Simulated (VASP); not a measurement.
# LiMg2 (R32) in VASP: a series of runs

The runs below take LiMg2 through single point, with r2SCAN+D4.

Everything below comes from runs of VASP 6.6.1. Logs are shortened: lines on timing, memory, paths and dates and some standing lists are left out, and cuts for length are marked.

### 1 The crystal as given

It takes space group R32 (No. 155, trigonal). The conventional cell has a = 5.422 Å, b = 5.422 Å, c = 15.151 Å, α = 90.00°, β = 90.00°, γ = 120.00°. Li (site symmetry 3) has 9 Mg at 3.09 to 3.13 Å and 3 Li at 3.13 Å as nearest neighbours. Around Mg (site symmetry 2) lie 4 Li at 3.09 to 3.12 Å and 8 Mg at 3.10 to 3.14 Å. Mg (site symmetry 32) has 6 Mg at 3.11 Å and 6 Li at 3.13 Å as nearest neighbours.

The cell comes from a database or a generator and needn't be the stable form of this composition.

### 2 Single point, r2SCAN+D4

File POSCAR:

```
LiMg2
1.0
    5.9419770000      0.0000000000      0.0000000000
    3.4680394362      4.8249137959      0.0000000000
    3.4680394362      1.7782106369      4.4852826074
Li Mg
2 4
Direct
    0.8337670000      0.8337670000      0.8337670000
    0.1662330000      0.1662330000      0.1662330000
    0.3304150000      0.0000000000      0.6695850000
    1.0000000000      0.6695850000      0.3304150000
    0.5000000000      0.5000000000      0.5000000000
    0.6695850000      0.3304150000      0.0000000000
```

File INCAR.step1:

```
SYSTEM = LiMg2
PREC = Accurate ; ENCUT = 520
ISMEAR = 1 ; SIGMA = 0.02
LREAL = .FALSE. ; LASPH = .TRUE.
NELM = 60 ; NBANDS = 16
GGA = PE ; ALGO = Normal
EDIFF = 1E-4 ; LWAVE = .TRUE.
LCHARG = .FALSE.
```

File INCAR.step2:

```
SYSTEM = LiMg2
PREC = Accurate ; ENCUT = 520
EDIFF = 1E-7 ; ISMEAR = 1
SIGMA = 0.02 ; LREAL = .FALSE.
LASPH = .TRUE. ; NELM = 60
ALGO = Normal ; ISIF = 2
LWAVE = .FALSE. ; LCHARG = .FALSE.
METAGGA = R2SCAN ; LMIXTAU = .TRUE.
IVDW = 13 ; VDW_S6 = 1.0
VDW_S8 = 0.6018749 ; VDW_A1 = 0.51559235
VDW_A2 = 5.77342911 ; NBANDS = 16
ISTART = 1
```

File KPOINTS:

```
Automatic mesh
0
G
  2 2 2
  0 0 0
```

Potentials or basis: VASP PAW PBE potentials, release 64 (Li_sv, Mg).

On the command line:

```bash
cat potpaw_PBE.64/Li_sv/POTCAR potpaw_PBE.64/Mg/POTCAR > POTCAR
cp INCAR.step1 INCAR
mpirun -np 1 vasp_std > vasp.out
cp INCAR.step2 INCAR
mpirun -np 1 vasp_std > vasp.out
```

OUTCAR:

```text
SYSTEM = LiMg2
   PREC = Accurate
   ENCUT = 520
   EDIFF = 1E-7
   ISMEAR = 1
   LREAL = .FALSE.
   LASPH = .TRUE.
   NELM = 60
   ISIF = 2
   METAGGA = R2SCAN
   IVDW = 13
   ISTART = 1

 ion  position               nearest neighbor table
   1  0.834  0.834  0.834-   4 3.09   3 3.09   6 3.09   4 3.12   3 3.12   6 3.12   5 3.13   5 3.13
                             5 3.13
   2  0.166  0.166  0.166-   3 3.09   6 3.09   4 3.09   3 3.12   6 3.12   4 3.12   5 3.13   5 3.13
                             5 3.13
   3  0.330  0.000  0.670-   2 3.09   1 3.09   4 3.10   6 3.10   5 3.11   5 3.11   2 3.12   1 3.12
                             6 3.14   4 3.14   4 3.14   6 3.14
   4  0.000  0.670  0.330-   1 3.09   2 3.09   3 3.10   6 3.10   5 3.11   5 3.11   1 3.12   2 3.12
                             6 3.14   3 3.14   6 3.14   3 3.14
   5  0.500  0.500  0.500-   6 3.11   6 3.11   4 3.11   4 3.11   3 3.11   3 3.11   1 3.13   2 3.13
                             1 3.13   2 3.13   1 3.13   2 3.13
   6  0.670  0.330  0.000-   2 3.09   1 3.09   3 3.10   4 3.10   5 3.11   5 3.11   2 3.12   1 3.12
                             3 3.14   4 3.14   4 3.14   3 3.14

  LATTYP: Found a trigonal (rhomboedric) cell.
 ALAT       =     5.9419770000
 COS(alpha) =     0.5836507674

  Lattice vectors:

 A1 = (   5.9419770000,   0.0000000000,   0.0000000000)
 A2 = (   3.4680394362,   4.8249137959,   0.0000000000)
 A3 = (   3.4680394362,   1.7782106369,   4.4852826074)

Analysis of symmetry for initial positions (statically):
=====================================================================
 Subroutine PRICEL returns:
 Original cell was already a primitive cell.

 Routine SETGRP: Setting up the symmetry group for a
 trigonal (rhombohedral) supercell.

 Subroutine GETGRP returns: Found  6 space group operations
 (whereof  6 operations were pure point group operations)
 out of a pool of 12 trial point group operations.

The static configuration has the point symmetry D_3 .

Analysis of symmetry for dynamics (positions and initial velocities):
=====================================================================
 Subroutine PRICEL returns:
 Original cell was already a primitive cell.

 Routine SETGRP: Setting up the symmetry group for a
 trigonal (rhombohedral) supercell.

 Subroutine GETGRP returns: Found  6 space group operations
 (whereof  6 operations were pure point group operations)
 out of a pool of 12 trial point group operations.

The dynamic configuration has the point symmetry D_3 .

 Subroutine INISYM returns: Found  6 space group operations
 (whereof  6 operations are pure point group operations),
 and found     1 'primitive' translations

----------------------------------------------------------------------------------------

                                     Primitive cell

  volume of cell :     128.5909

  direct lattice vectors                    reciprocal lattice vectors
     5.941977000  0.000000000  0.000000000     0.168294155 -0.120966051 -0.082168211
     3.468039436  4.824913796  0.000000000     0.000000000  0.207257589 -0.082168211
     3.468039436  1.778210637  4.485282607     0.000000000  0.000000000  0.222951392

  length of vectors
     5.941977000  5.941977000  5.941977000     0.222951392  0.222951392  0.222951392

  position of ions in fractional coordinates (direct lattice)
     0.833767000  0.833767000  0.833767000
     0.166233000  0.166233000  0.166233000
     0.330415000  0.000000000  0.669585000
     1.000000000  0.669585000  0.330415000
     0.500000000  0.500000000  0.500000000
     0.669585000  0.330415000  0.000000000

  ion indices of the primitive-cell ions
   primitive index   ion index
                 1           1
                 2           2
                 3           3
                 4           4
                 5           5
                 6           6

----------------------------------------------------------------------------------------

 KPOINTS: Automatic mesh

Automatic generation of k-mesh.
 Grid dimensions read from file:
 generate k-points for:    2    2    2

 Generating k-lattice:

  Cartesian coordinates                     Fractional coordinates (reciprocal lattice)
     0.084147078 -0.060483025 -0.041084106     0.500000000 -0.000000000  0.000000000
     0.000000000  0.103628794 -0.041084106     0.000000000  0.500000000  0.000000000
     0.000000000  0.000000000  0.111475696     0.000000000  0.000000000  0.500000000

  Length of vectors
     0.111475696  0.111475696  0.111475696

  Shift w.r.t. Gamma in fractional coordinates (k-lattice)
     0.000000000  0.000000000  0.000000000

 Subroutine IBZKPT returns following result:
 ===========================================

 Found      4 irreducible k-points:

 Following reciprocal coordinates:
            Coordinates               Weight
  0.000000  0.000000  0.000000      1.000000
  0.500000 -0.000000  0.000000      3.000000
  0.500000  0.500000  0.000000      3.000000
  0.500000  0.500000  0.500000      1.000000
   k-points           NKPTS =      4   k-points in BZ     NKDIM =      4   number of bands    NBANDS=     16
   number of dos      NEDOS =    301   number of ions     NIONS =      6
   total plane-waves  NPLWV = 110592
   dimension x,y,z NGX =    48 NGY =   48 NGZ =   48
   dimension x,y,z NGXF=    96 NGYF=   96 NGZF=   96
   ions per type =               2   4
   NGX,Y,Z   is equivalent  to a cutoff of  13.43, 13.43, 13.43 a.u.
   NGXF,Y,Z  is equivalent  to a cutoff of  26.86, 26.86, 26.86 a.u.
 SYSTEM =  LiMg2
   PREC   = accura    normal or accurate (medium, high low for compatibility)
   ISTART =      1    job   : 0-new  1-cont  2-samecut
   ICHARG =      0    charge: 1-file 2-atom 10-const
   ISPIN  =      1    spin polarized calculation?
   LNONCOLLINEAR =      F non collinear calculations
   LSORBIT =      F    spin-orbit coupling
   LASPH  =      T    aspherical Exc in radial PAW
   ENCUT  =  520.0 eV  38.22 Ry    6.18 a.u.  11.05 11.05 11.05*2*pi/ulx,y,z
   NELM   =     60;   NELMIN=  2; NELMDL=  0     # of ELM steps
   EDIFF  = 0.1E-06   stopping-criterion for ELM
   LREAL  =      F    real-space projection
   EDIFFG = 0.1E-05   stopping-criterion for IOM
   NSW    =      0    number of steps for IOM
   IBRION =     -1    ionic relax: 0-MD 1-quasi-New 2-CG
   NFREE  =      0    steps in history (QN), initial steepest desc. (CG)
   ISIF   =      2    stress and relaxation
   ISYM   =      2    0-nonsym 1-usesym 2-fastsym
   POTIM  = 0.5000    time-step for ionic-motion
   TEBEG  =    0.0;   TEEND  =   0.0 temperature during run
   PSTRESS=    0.0 pullay stress
   NELECT =      14.0000    total number of electrons
   NUPDOWN=      -1.0000    fix difference up-down
   EMIN   =  10.00;   EMAX   =-10.00  energy-range for DOS
   EFERMI =   0.00;   METHOD = LEGACY
   ISMEAR =     1;   SIGMA  =   0.02  broadening in eV -4-tet -1-fermi 0-gaus
   EFERMI_NEDOS =   21; number of points for ismear=-14 and -15
   IALGO  =     38    algorithm
   IMIX   =      4    mixing-type and parameters
     AMIX     =   0.40;   BMIX     =  1.00
     AMIX_MAG =   1.60;   BMIX_MAG =  1.00
  volume/ion in A,a.u.               =      21.43       144.63
  Fermi-wavevector in a.u.,A,eV,Ry     =   0.781713  1.477224  8.314185  0.611075
  Thomas-Fermi vector in A             =   1.885288
   LORBIT       =      0    0 simple, 1 ext, 2 COOP (PROOUT), +10 PAW based schemes
   METAGGA = R2SCAN    functional components
   LHFCALC =     F    Hartree Fock is set to
   AEXX    =    0.0000 exact exchange contribution
   IVDW    =    13    specifies the selected vdW correction
   LEPSILON=     F    determine dielectric tensor
   LRPA    =     F    only Hartree local field effects (RPA)
 non-spin polarized calculation
 Methfessel and Paxton  Order N= 1 SIGMA  =   0.02
  energy-cutoff  :      520.00
  volume of cell :      128.59
 maximum number of plane-waves:      3504
 NGX is ok and might be reduce to    48
   NGX = 23   NGY = 23   NGZ = 23

 number of electron      14.0000006 magnetization

 Free energy of the ion-electron system (eV)
  ---------------------------------------------------
  ext. energy  EPLUGINS =         0.00000000
  ---------------------------------------------------
  free energy    TOTEN  =       -20.69150854 eV

  energy without entropy =      -20.69194338  energy(sigma->0) =      -20.69165349

 E-fermi :   1.9096     XC(G=0):  -8.6702

 val. band max:        1.8927647380   @ k =   0.5000  -0.0000   0.0000
 cond. band min:       2.0317765605   @ k =   0.5000   0.5000   0.5000
 fundamental gap:      0.1390118225
 Fermi energy:         1.9096023823

 k-point     1 :       0.0000    0.0000    0.0000
  band No.  band energies     occupation
      1     -45.6443      2.00000
      2     -45.6368      2.00000
      3      -4.5594      2.00000
      4       0.7955      2.00000
      5       2.0439     -0.00000
      6       2.4907      0.00000
      7       2.4907      0.00000
      8       2.5365      0.00000
      9       2.6651      0.00000
     10       3.0367      0.00000
     11       3.0367      0.00000
     12       4.6956      0.00000
     13       4.6956      0.00000
     14       5.4503      0.00000
     15       5.4503      0.00000
     16       6.0317      0.00000

 k-point     2 :       0.5000   -0.0000    0.0000
  band No.  band energies     occupation
      1     -45.6419      2.00000
      2     -45.6393      2.00000
      3      -2.9227      2.00000
      4      -2.4529      2.00000
      5       0.9920      2.00000
      6       1.2067      2.00000
      7       1.5159      2.00000
      8       1.8928      2.00000
      9       2.1717     -0.00000
     10       3.7884      0.00000
     11       5.0514      0.00000
     12       5.2714      0.00000
     13       7.2590      0.00000
     14       7.2857      0.00000
     15       8.3886      0.00000
     16       8.4542      0.00000

 k-point     3 :       0.5000    0.5000    0.0000
  band No.  band energies     occupation
      1     -45.6419      2.00000
      2     -45.6394      2.00000
      3      -2.4592      2.00000
      4      -2.1677      2.00000
      5      -0.3424      2.00000
      6       0.3725      2.00000
      7       0.4091      2.00000
      8       1.0095      2.00000
      9       5.6668      0.00000
     10       6.2648      0.00000
     11       6.5649      0.00000
     12       6.9345      0.00000
     13       7.2157      0.00000
     14       7.5463      0.00000
     15       7.6143      0.00000
     16       8.0014      0.00000

 k-point     4 :       0.5000    0.5000    0.5000
  band No.  band energies     occupation
      1     -45.6445      2.00000
      2     -45.6369      2.00000
      3      -3.7303      2.00000
      4      -2.2005      2.00000
      5       2.0318     -0.00000
      6       2.0318     -0.00000
      7       2.2581     -0.00000
      8       2.5436      0.00000
      9       2.6140      0.00000
     10       2.6140      0.00000
     11       6.1188      0.00000
     12       6.1188      0.00000
     13       6.7094      0.00000
     14       6.7544      0.00000
     15       6.7544      0.00000
     16       7.0718      0.00000

------------------------ aborting loop because EDIFF is reached ----------------------------------------

  DFT-D4 for vdW energy calculation

  Edisp (eV):   -0.11797

  FORCE on cell =-STRESS in cart. coord.  units (eV):
  Direction    XX          YY          ZZ          XY          YZ          ZX
  --------------------------------------------------------------------------------------
  -------------------------------------------------------------------------------------
  Total       1.79555    -0.95498    -1.48337     1.91334     0.66640     1.29967
  in kB      22.37167   -11.89860   -18.48209    23.83928     8.30295    16.19323
  external pressure =       -2.67 kB  Pullay stress =        0.00 kB

 VOLUME and BASIS-vectors are now :
 -----------------------------------------------------------------------------
  energy-cutoff  :      520.00
  volume of cell :      128.59
      direct lattice vectors                 reciprocal lattice vectors
     5.941977000  0.000000000  0.000000000     0.168294155 -0.120966051 -0.082168211
     3.468039436  4.824913796  0.000000000     0.000000000  0.207257589 -0.082168211
     3.468039436  1.778210637  4.485282607     0.000000000  0.000000000  0.222951392

 POSITION                                       TOTAL-FORCE (eV/Angst)
 -----------------------------------------------------------------------------------
     10.73730      5.50547      3.73968        -0.041623     -0.021342     -0.014497
      2.14076      1.09766      0.74560         0.041623      0.021342      0.014497
      4.28547      1.19066      3.00328         0.060730     -0.043651     -0.110105
      3.46804      3.81824      1.48200         0.000000     -0.074790      0.110105
      6.43903      3.30156      2.24264         0.000000     -0.000000      0.000000
      5.12455      1.59422      0.00000        -0.060730      0.118442      0.000000
 -----------------------------------------------------------------------------------
    total drift:                               -0.000000      0.000000      0.000000

  FREE ENERGIE OF THE ION-ELECTRON SYSTEM (eV)
  ---------------------------------------------------
  free  energy   TOTEN  =       -20.8094785928 eV

  energy  without entropy=      -20.8099134357  energy(sigma->0) =      -20.80962354
```

It took 55 s on 1 thread of Intel Xeon 6975P-C (Granite Rapids), shared host; peak memory 0.35 GiB.

What came out:

| Quantity | Value |
| --- | --- |
| Free energy | -20.8095 eV |
| Largest force | 0.133 eV/Å |
| Band gap on the k mesh | none (metal or under the smearing width) |
| Dispersion energy per atom | -0.020 eV |

Forces in eV/Å, atoms in the order of the input:
```
Li  -0.042 -0.021 -0.014
Li   0.042  0.021  0.014
Mg   0.061 -0.044 -0.110
Mg   0.000 -0.075  0.110
Mg   0.000  0.000  0.000
Mg  -0.061  0.118  0.000
```

Caveat: the k mesh is coarse (spacing up to 0.70 Å⁻¹), so the values aren't converged; the cutoff is under 1.25 times the usual one of these potentials, so pressure, stress and relaxed cells hold a basis-set (Pulay) error; the PAW data sets were made with another functional, which shifts forces and pressure a little; pairwise dispersion overbinds metals, which lowers pressure and volume.

### 3 Single point, r2SCAN+D4

POSCAR is that of step 2.

File INCAR.step1:

```
ALGO     = Normal         # electronic algorithm
EDIFF    = 1E-4           # SCF threshold, eV
ENCUT    = 520            # plane-wave cutoff, eV
GGA      = PE             # functional
ISMEAR   = 1              # smearing method
LASPH    = True           # aspherical terms in the spheres
LCHARG   = False          # write CHGCAR
LREAL    = False          # projectors in reciprocal space
LWAVE    = True           # write WAVECAR
NBANDS   = 16             # bands
NELM     = 60             # most SCF steps
PREC     = Accurate       # precision mode
SIGMA    = 0.02           # smearing width, eV
```

File INCAR.step2:

```
ALGO     = Normal         # electronic algorithm
EDIFF    = 1E-6           # SCF threshold, eV
ENCUT    = 520            # plane-wave cutoff, eV
ISIF     = 2              # what is computed and relaxed
ISMEAR   = 1              # smearing method
ISTART   = 1            
IVDW     = 13             # dispersion correction
LASPH    = True           # aspherical terms in the spheres
LCHARG   = False          # write CHGCAR
LMIXTAU  = True         
LREAL    = False          # projectors in reciprocal space
LWAVE    = False          # write WAVECAR
METAGGA  = R2SCAN         # meta-GGA
NBANDS   = 16             # bands
NELM     = 60             # most SCF steps
PREC     = Accurate       # precision mode
SIGMA    = 0.02           # smearing width, eV
VDW_A1   = 0.51559235   
VDW_A2   = 5.77342911   
VDW_S6   = 1.0          
VDW_S8   = 0.6018749
```

File KPOINTS:

```
k-points
0
Gamma
  3 3 3
```

Potentials or basis: VASP PAW PBE potentials, release 64 (Li_sv, Mg).

On the command line:

```bash
cat potpaw_PBE.64/Li_sv/POTCAR potpaw_PBE.64/Mg/POTCAR > POTCAR
cp INCAR.step1 INCAR
mpirun -np 1 vasp_std > vasp.out
cp INCAR.step2 INCAR
mpirun -np 1 vasp_std > vasp.out
```

It took 58 s on 1 thread of Intel Xeon 6975P-C (Granite Rapids), shared host; peak memory 0.35 GiB.

Results (log left out):

```yaml
Free_energy: -21.7000 eV
Largest_force: 0.059 eV/Å
Band_gap_on_the_k_mesh: none (metal or under the smearing width)
Dispersion_energy_per_atom: -0.020 eV
```

Forces in eV/Å, atoms in the order of the input:
```
Li  -0.050 -0.026 -0.018
Li   0.050  0.026  0.018
Mg   0.023 -0.017 -0.042
Mg   0.000 -0.029  0.042
Mg   0.000  0.000  0.000
Mg  -0.023  0.045  0.000
```

Levels at points of the mesh, in eV from the Fermi level:
```
           k point  band 3  band 4  band 5  band 6  band 7  band 8  band 9  band 10  band 11  band 12
(0.00, 0.00, 0.00)   -6.59   -1.27    0.02    0.48    0.48    0.55    0.65     0.91     0.91     2.60
```

Caveat: the k mesh is coarse (spacing up to 0.47 Å⁻¹), so the values aren't converged; the cutoff is under 1.25 times the usual one of these potentials, so pressure, stress and relaxed cells hold a basis-set (Pulay) error; the PAW data sets were made with another functional, which shifts forces and pressure a little; pairwise dispersion overbinds metals, which lowers pressure and volume.

[end of part 1 of 2]
